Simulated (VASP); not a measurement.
# BIr (P-6m2) in VASP: single point with LDA

Aim: the single point of BIr with LDA.

Program: VASP 6.6.1. These are calculated values, not measurements. Logs are shortened: lines on timing, memory, paths and dates and some standing lists are left out, and cuts for length are marked.

**1. The cell of the first run**

Symmetry: P-6m2, No. 187, hexagonal system. Conventional cell: a = 3.042 Å, b = 3.042 Å, c = 2.703 Å, α = 90.00°, β = 90.00°, γ = 120.00°. Within 2.9 Å of B (site symmetry -6m2) lie 6 Ir at 2.22 Å and 2 B at 2.70 Å. Within 2.9 Å of Ir (site symmetry -6m2) lie 6 B at 2.22 Å and 2 Ir at 2.70 Å.

**2. Single point, LDA, non-collinear spin, zero start, spin-orbit coupling**

Contents of INCAR:

```
SYSTEM = BIr
PREC = Accurate ; ENCUT = 520
EDIFF = 1E-7 ; ISMEAR = -1
SIGMA = 0.05 ; LREAL = .FALSE.
LASPH = .TRUE. ; NELM = 150
ALGO = Normal ; ISIF = 2
LWAVE = .FALSE. ; LCHARG = .TRUE.
MAGMOM = 0 0 0 0 0 0 ; LORBIT = 11
LSORBIT = .TRUE. ; GGA_COMPAT = .FALSE.
LORBMOM = .TRUE. ; LMAXMIX = 4
LVHAR = .TRUE. ; NBANDS = 24
```

Contents of KPOINTS:

```
Automatic mesh
0
G
  8 8 8
  0 0 0
```

Contents of POSCAR:

```
BIr
1.0
    3.0421080792      0.0000000000      0.0000000000
   -1.5210540396      2.6345428776      0.0000000000
    0.0000000000      0.0000000000      2.7029723100
B Ir
1 1
Direct
    0.3333333300      0.6666666700      0.5000000000
    0.0000000000      0.0000000000      0.0000000000
```

Potentials or basis: VASP PAW LDA potentials, release 64 (B, Ir).

Run with:

```console
$ cat potpaw_LDA.64/B/POTCAR potpaw_LDA.64/Ir/POTCAR > POTCAR
$ mpirun -np 1 vasp_ncl > vasp.out
```

OUTCAR:

```text
SYSTEM = BIr
   PREC = Accurate
   ENCUT = 520
   EDIFF = 1E-7
   ISMEAR = -1
   LREAL = .FALSE.
   LASPH = .TRUE.
   NELM = 150
   ISIF = 2
   LORBIT = 11
   LSORBIT = .TRUE.

 ion  position               nearest neighbor table
   1  0.333  0.667  0.500-   2 2.22   2 2.22   2 2.22   2 2.22   2 2.22   2 2.22
   2  0.000  0.000  0.000-   1 2.22   1 2.22   1 2.22   1 2.22   1 2.22   1 2.22

  LATTYP: Found a hexagonal cell.
 ALAT       =     3.0421080792
 C/A-ratio  =     0.8885194870

  Lattice vectors:

 A1 = (   3.0421080792,   0.0000000000,   0.0000000000)
 A2 = (  -1.5210540396,   2.6345428776,   0.0000000000)
 A3 = (   0.0000000000,   0.0000000000,   2.7029723100)

Analysis of symmetry for initial positions (statically):
=====================================================================
 Subroutine PRICEL returns:
 Original cell was already a primitive cell.

 Routine SETGRP: Setting up the symmetry group for a
 hexagonal supercell.

 Subroutine GETGRP returns: Found 12 space group operations
 (whereof 12 operations were pure point group operations)
 out of a pool of 24 trial point group operations.

The static configuration has the point symmetry D_3h.

Analysis of symmetry for dynamics (positions and initial velocities):
=====================================================================
 Subroutine PRICEL returns:
 Original cell was already a primitive cell.

 Routine SETGRP: Setting up the symmetry group for a
 hexagonal supercell.

 Subroutine GETGRP returns: Found 12 space group operations
 (whereof 12 operations were pure point group operations)
 out of a pool of 24 trial point group operations.

The dynamic configuration has the point symmetry D_3h.

Analysis of structural, dynamic, and magnetic symmetry:
=====================================================================
 Subroutine PRICEL returns:
 Original cell was already a primitive cell.

 Routine SETGRP: Setting up the symmetry group for a
 hexagonal supercell.

 Subroutine GETGRP returns: Found 12 space group operations
 (whereof 12 operations were pure point group operations)
 out of a pool of 24 trial point group operations.

The overall configuration has the point symmetry D_3h.

 Subroutine INISYM returns: Found 12 space group operations
 (whereof 12 operations are pure point group operations),
 and found     1 'primitive' translations

----------------------------------------------------------------------------------------

                                     Primitive cell

  volume of cell :      21.6631

  direct lattice vectors                    reciprocal lattice vectors
     3.042108079  0.000000000  0.000000000     0.328719419  0.189786245  0.000000000
    -1.521054040  2.634542878  0.000000000     0.000000000  0.379572490  0.000000000
     0.000000000  0.000000000  2.702972310     0.000000000  0.000000000  0.369963094

  length of vectors
     3.042108079  3.042108079  2.702972310     0.379572490  0.379572490  0.369963094

  position of ions in fractional coordinates (direct lattice)
     0.333333330  0.666666670  0.500000000
     0.000000000  0.000000000  0.000000000

  ion indices of the primitive-cell ions
   primitive index   ion index
                 1           1
                 2           2

----------------------------------------------------------------------------------------

 KPOINTS: Automatic mesh

Automatic generation of k-mesh.
 Grid dimensions read from file:
 generate k-points for:    8    8    8

 Generating k-lattice:

  Cartesian coordinates                     Fractional coordinates (reciprocal lattice)
     0.041089927  0.023723281  0.000000000     0.125000000 -0.000000000  0.000000000
     0.000000000  0.047446561  0.000000000     0.000000000  0.125000000  0.000000000
     0.000000000  0.000000000  0.046245387     0.000000000  0.000000000  0.125000000

  Length of vectors
     0.047446561  0.047446561  0.046245387

  Shift w.r.t. Gamma in fractional coordinates (k-lattice)
[... 86 lines left out ...]
   NGX = 11   NGY = 11   NGZ = 11

 number of electron      12.0000001 magnetization       0.0000000      0.0000000      0.0000000

 number of electron      12.0000001 magnetization      -0.0000000      0.0000000     -0.0000000

 number of electron      12.0000001 magnetization       0.0000000     -0.0000000      0.0000000

 Free energy of the ion-electron system (eV)
  ---------------------------------------------------
  ext. energy  EPLUGINS =         0.00000000
  ---------------------------------------------------
  free energy    TOTEN  =       -18.51371641 eV

  energy without entropy =      -18.50417328  energy(sigma->0) =      -18.50894484

 E-fermi :   9.1782     XC(G=0): -13.2817

 val. band max:        9.1781817975   @ k =   0.2500   0.2500   0.3750
 cond. band min:       9.2143184191   @ k =   0.2500   0.2500   0.3750
 fundamental gap:      0.0361366215
 Fermi energy:         9.1782188693

 k-point     1 :       0.0000    0.0000    0.0000
  band No.  band energies     occupation
      1      -3.9697      1.00000
      2      -3.9697      1.00000
      3       2.7042      1.00000
      4       2.7042      1.00000
      5       3.7388      1.00000
      6       3.7388      1.00000
[... 637 lines left out ...]
     23      24.5813      0.00000
     24      25.2182      0.00000

 [... further k-points ...]
[... 5 lines left out ...]
  --------------------------------------------------------------------------------------
  -------------------------------------------------------------------------------------
  Total       -1.1240092     -1.1240092     -0.9668976      0.0000000      0.0000000      0.0000000
  in kB      -83.1302205    -83.1302205    -71.5104548      0.0000000      0.0000000      0.0000000
  external PRESSURE =     -79.2569653 kB  Pullay stress =       0.0000000 kB

 VOLUME and BASIS-vectors are now :
 -----------------------------------------------------------------------------
  energy-cutoff  :      520.00
  volume of cell :       21.66
      direct lattice vectors                 reciprocal lattice vectors
     3.042108079  0.000000000  0.000000000     0.328719419  0.189786245  0.000000000
    -1.521054040  2.634542878  0.000000000     0.000000000  0.379572490  0.000000000
     0.000000000  0.000000000  2.702972310     0.000000000  0.000000000  0.369963094

 POSITION                                       TOTAL-FORCE (eV/Angst)
 -----------------------------------------------------------------------------------
     -0.00000      1.75636      1.35149        -0.000000      0.000000      0.000000
      0.00000      0.00000      0.00000         0.000000      0.000000      0.000000
 -----------------------------------------------------------------------------------
    total drift:                                0.000001     -0.000000     -0.000000

  FREE ENERGIE OF THE ION-ELECTRON SYSTEM (eV)
  ---------------------------------------------------
  free  energy   TOTEN  =       -18.5137164067 eV

  energy  without entropy=      -18.5041732819  energy(sigma->0) =      -18.50894484

 orbital moment (x)

 # of ion     p       d       tot
 ----------------------------------------
  1         0.000   0.000   0.000
  2         0.000  -0.000  -0.000
 ----------------------------------------
            0.000  -0.000  -0.000

 orbital moment (y)

 # of ion     p       d       tot
 ----------------------------------------
  1         0.000   0.000   0.000
  2         0.000  -0.000  -0.000
 ----------------------------------------
            0.000  -0.000  -0.000

 orbital moment (z)

 # of ion     p       d       tot
 ----------------------------------------
  1         0.000   0.000   0.000
  2        -0.000   0.000   0.000
 ----------------------------------------
            0.000   0.000   0.000

 Spin-Orbit-Coupling matrix elements

 Ion:    1  E_soc:     -0.0000990
 l=   1
     0.0000000    -0.0000179    -0.0000138
    -0.0000179     0.0000000    -0.0000179
    -0.0000138    -0.0000179     0.0000000
 l=   2
     0.0000000     0.0000000     0.0000000     0.0000000     0.0000000
     0.0000000     0.0000000     0.0000000     0.0000000     0.0000000
     0.0000000     0.0000000     0.0000000     0.0000000     0.0000000
     0.0000000     0.0000000     0.0000000     0.0000000     0.0000000
     0.0000000     0.0000000     0.0000000     0.0000000     0.0000000
 l=   3
     0.0000000     0.0000000     0.0000000     0.0000000     0.0000000     0.0000000     0.0000000
     0.0000000     0.0000000     0.0000000     0.0000000     0.0000000     0.0000000     0.0000000
     0.0000000     0.0000000     0.0000000     0.0000000     0.0000000     0.0000000     0.0000000
     0.0000000     0.0000000     0.0000000     0.0000000     0.0000000     0.0000000     0.0000000
     0.0000000     0.0000000     0.0000000     0.0000000     0.0000000     0.0000000     0.0000000
     0.0000000     0.0000000     0.0000000     0.0000000     0.0000000     0.0000000     0.0000000
     0.0000000     0.0000000     0.0000000     0.0000000     0.0000000     0.0000000     0.0000000

 Ion:    2  E_soc:     -0.7269002
 l=   1
     0.0000000    -0.0380197    -0.0316832
    -0.0380197     0.0000000    -0.0380197
    -0.0316832    -0.0380197     0.0000000
 l=   2
     0.0000000    -0.0161137     0.0000000    -0.0161137    -0.0822412
    -0.0161137     0.0000000    -0.0477511    -0.0135293    -0.0161137
     0.0000000    -0.0477511     0.0000000    -0.0477511     0.0000000
    -0.0161137    -0.0135293    -0.0477511     0.0000000    -0.0161137
    -0.0822412    -0.0161137     0.0000000    -0.0161137     0.0000000
 l=   3
     0.0000000     0.0000000     0.0000000     0.0000000     0.0000000     0.0000000     0.0000000
     0.0000000     0.0000000     0.0000000     0.0000000     0.0000000     0.0000000     0.0000000
     0.0000000     0.0000000     0.0000000     0.0000000     0.0000000     0.0000000     0.0000000
     0.0000000     0.0000000     0.0000000     0.0000000     0.0000000     0.0000000     0.0000000
     0.0000000     0.0000000     0.0000000     0.0000000     0.0000000     0.0000000     0.0000000
     0.0000000     0.0000000     0.0000000     0.0000000     0.0000000     0.0000000     0.0000000
     0.0000000     0.0000000     0.0000000     0.0000000     0.0000000     0.0000000     0.0000000

 total charge

# of ion       s       p       d       tot
------------------------------------------
    1        0.672   1.105   0.000   1.777
    2        0.682   0.792   7.216   8.691
--------------------------------------------------
tot          1.355   1.897   7.216  10.468

 magnetization (x)

# of ion       s       p       d       tot
------------------------------------------
    1       -0.000   0.000   0.000   0.000
    2        0.000   0.000  -0.000  -0.000
--------------------------------------------------
tot         -0.000   0.000  -0.000  -0.000

 magnetization (y)

# of ion       s       p       d       tot
------------------------------------------
    1        0.000   0.000   0.000   0.000
    2        0.000   0.000   0.000   0.000
--------------------------------------------------
tot          0.000   0.000   0.000   0.000

 magnetization (z)

# of ion       s       p       d       tot
------------------------------------------
    1        0.000   0.000   0.000   0.000
    2        0.000   0.000   0.000   0.000
--------------------------------------------------
tot          0.000   0.000   0.000   0.000
```

Wall time 62 s (1 thread of Intel Xeon Platinum 8488C (Sapphire Rapids), shared host); peak memory 0.2 GiB.

What came out:

```
Free energy                                           : -18.5137 eV
Pressure                                              : -7.9 GPa
Net moment                                            : 0.00 μB per cell
Valence electrons inside the program's atomic spheres : B 1.78; Ir 8.69
```

Stress tensor (GPa, compression positive):
```
-8.31  0.00  0.00
 0.00 -8.31  0.00
 0.00  0.00 -7.15
```

Moments on the atoms (μB; x, y, z):
```
B   0.00 0.00 0.00
Ir  0.00 0.00 0.00
```

Caveat: the cell stands under tension.
